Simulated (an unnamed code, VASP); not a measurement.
# Sn in two plane-wave programs, part 3 of 4

Aim: how closely do two programs agree when they are given the same cell, functional and k mesh? Of the first pair: The structure shown is the start of the unnamed-code relaxation below; VASP solves that cell, so the two are compared at the walk's first step.

VASP 6.6.1 and the unnamed code.

So far: The structure; the unnamed code: relaxation, LDA; VASP: single point, LDA, start cell, pair 1.

### Step 3. VASP: single point, LDA, start cell, pair 1 (continued)

Level of this step: LDA; plane waves and PAW (Sn_d) (VASP).

Numbers of over 12 decimals in the logs are rounded to 6 here.

OUTCAR, selected parts (step 3):

```text
ion  position               nearest neighbor table
   1  0.502  0.502  0.498-   2 2.80   2 2.80   2 2.84   2 2.84
   2  0.748  0.748  0.752-   1 2.80   1 2.80   1 2.84   1 2.84

  LATTYP: Found a body centered orthorhombic cell.
 ALAT       =     4.5732244210
 B/A-ratio  =     1.0307339015
 C/A-ratio  =     1.4014956210

 Subroutine GETGRP returns: Found  4 space group operations
 (whereof  2 operations were pure point group operations)

The static configuration has the point symmetry C_1h.
 The point group associated with its full space group is C_2h.

   k-points           NKPTS =   1728   k-points in BZ     NKDIM =   1728   number of bands    NBANDS=     20

   dimension x,y,z NGX =    30 NGY =   30 NGZ =   32
   dimension x,y,z NGXF=    60 NGYF=   60 NGZF=   64

   ENCUT  =  400.0 eV  29.40 Ry    5.42 a.u.   7.48  7.48  7.69*2*pi/ulx,y,z

   NELECT =      28.0000    total number of electrons

 k-points in reciprocal lattice and weights: Points of the shifted mesh
   0.04166667  0.04166667  0.04166667       0.001
   0.04166667  0.04166667  0.12500000       0.001
   0.04166667  0.04166667  0.20833333       0.001
   0.04166667  0.04166667  0.29166667       0.001
   0.04166667  0.04166667  0.37500000       0.001
   0.04166667  0.04166667  0.45833333       0.001
   0.04166667  0.04166667  0.54166667       0.001
   0.04166667  0.04166667  0.62500000       0.001
   0.04166667  0.04166667  0.70833333       0.001
[...]
0.95833333  0.95833333  0.87500000       0.001
   0.95833333  0.95833333  0.95833333       0.001

 average (electrostatic) potential at core
       1-101.5072       2-101.5072

 E-fermi :   5.2614

 k-point     1 :       0.0417    0.0417    0.0417
  band No.  band energies     occupation
    ...
      8     -15.9779      2.00000
      9     -15.9689      2.00000
     10     -15.9612      2.00000
     11      -5.3016      2.00000
     12       4.0767      2.00000
     13       5.2966      0.00089
     14       5.3363      0.00000
     15       5.5018      0.00000
     16       7.3896      0.00000
     17       7.4008      0.00000
    ...

 k-point     2 :       0.0417    0.0417    0.1250
  band No.  band energies     occupation
    ...
     10     -15.9465      2.00000
     11      -5.2176      2.00000
     12       3.2347      2.00000
     13       4.9589      2.00000
     14       5.2599      1.10855
     15       5.9353      0.00000
     16       7.6529      0.00000
     17       7.6976      0.00000
     18       7.8188      0.00000
     19      10.6121      0.00000
    ...

 k-point     3 :       0.0417    0.0417    0.2083
  band No.  band energies     occupation
    ...
     10     -15.9346      2.00000
     11      -5.0078      2.00000
     12       2.0816      2.00000
     13       4.5744      2.00000
     14       4.9850      2.00000
     15       5.9893      0.00000
     16       8.0122      0.00000
     17       8.1276      0.00000
     18       8.6611      0.00000
     19      11.3022      0.00000
    ...

  Total       -0.4672098     -0.4672098     -0.1348476     -0.4667016     -0.0061604     -0.0061604
  in kB      -10.8354436    -10.8354436     -3.1273610    -10.8236565     -0.1428716     -0.1428713
  external PRESSURE =      -8.2660827 kB  Pullay stress =       0.0000000 kB

  energy-cutoff  :      400.00
  volume of cell :       69.08
      direct lattice vectors                 reciprocal lattice vectors
     0.049693000  3.283451000  3.204677000    -0.154618868  0.154618868  0.156021964
     3.283451000  0.049693000  3.204677000     0.154618868 -0.154618868  0.156021964
     3.333144000  3.333144000  0.000000000     0.150008520  0.150008520 -0.156021964

 POSITION                                       TOTAL-FORCE (eV/Angst)
 -----------------------------------------------------------------------------------
      3.33296      3.33296      3.21559         0.003046      0.003046      0.079285
      4.99990      4.99990      4.79611        -0.003046     -0.003046     -0.079285
 -----------------------------------------------------------------------------------
    total drift:                                0.000000      0.000000      0.000000

  FREE ENERGIE OF THE ION-ELECTRON SYSTEM (eV)
  ---------------------------------------------------
  free  energy   TOTEN  =        -8.9219055310 eV

  energy  without entropy=       -8.9218573612  energy(sigma->0) =       -8.92188145

 total charge
# of ion       s       p       d       tot
------------------------------------------
    1        1.180   1.205   9.966  12.351
    2        1.180   1.205   9.966  12.351
--------------------------------------------------
tot          2.360   2.410  19.932  24.702

[... 3 further parts left out ...]
```

The run ends at a pressure of -0.83 GPa, with forces up to 0.079 eV/Å.

### Step 4. Differences

Known differences besides the potentials themselves: the cutoff is 420 eV in the unnamed code and 400 eV in VASP; VASP's log shows a relativistic correction to its local exchange, the unnamed code's none. Total energies have different zeros and are not compared.

Forces (eV/Å; atoms numbered as in POSCAR):

```csv
atom,"unnamed code x, y, z","VASP x, y, z"
Sn1,"0.004, 0.004, 0.083","0.003, 0.003, 0.079"
Sn2,"-0.004, -0.004, -0.083","-0.003, -0.003, -0.079"
```

The forces differ by 2.1 meV/Å r.m.s., which is 4.6 % of the r.m.s. force of 0.046 eV/Å (both taken over all components).

### Step 5. The unnamed code: relaxation, LDA

This run makes the geometry at which the two programs are then compared. The cell compared in this pair holds 68.68 Å³, against 69.08 Å³ for the pair before.

The structure compared here is the end of the unnamed-code relaxation.

This is the run of step 2 again, met here at its other cell.

Run times and hardware (LDA, Sn, 2 atoms, k-mesh 12×12×12), on shared hosts:

| program | run | cutoff | hardware | wall time |
| --- | --- | --- | --- | --- |
| VASP | SCF | 500 eV | 2 MPI ranks of Intel Xeon at 2.80GHz (Skylake/Cascade Lake) | not given |
| VASP | SCF | 400 eV | 2 MPI ranks of Intel Xeon at 2.80GHz (Skylake/Cascade Lake) | not given |
| unnamed code | cell relaxation | 420 eV | 4 threads of Arm Neoverse V2 | 38 s |

[end of part 3 of 4]

[Lines on the potential files, build, host, timing and source positions are cut from VASP's logs without a mark.]

[Logs are printed without paths, hosts, clocks, repeated set-up lines and the standing remarks that a program may print on its own settings, such as how far it seeks lower states.]

[Hosts, paths, dates, database ids (printed as entryN), source tags and the programs' standing remarks are cut or masked in the printed files.]

[VASP runs that did not converge can be left out without a line of their own.]
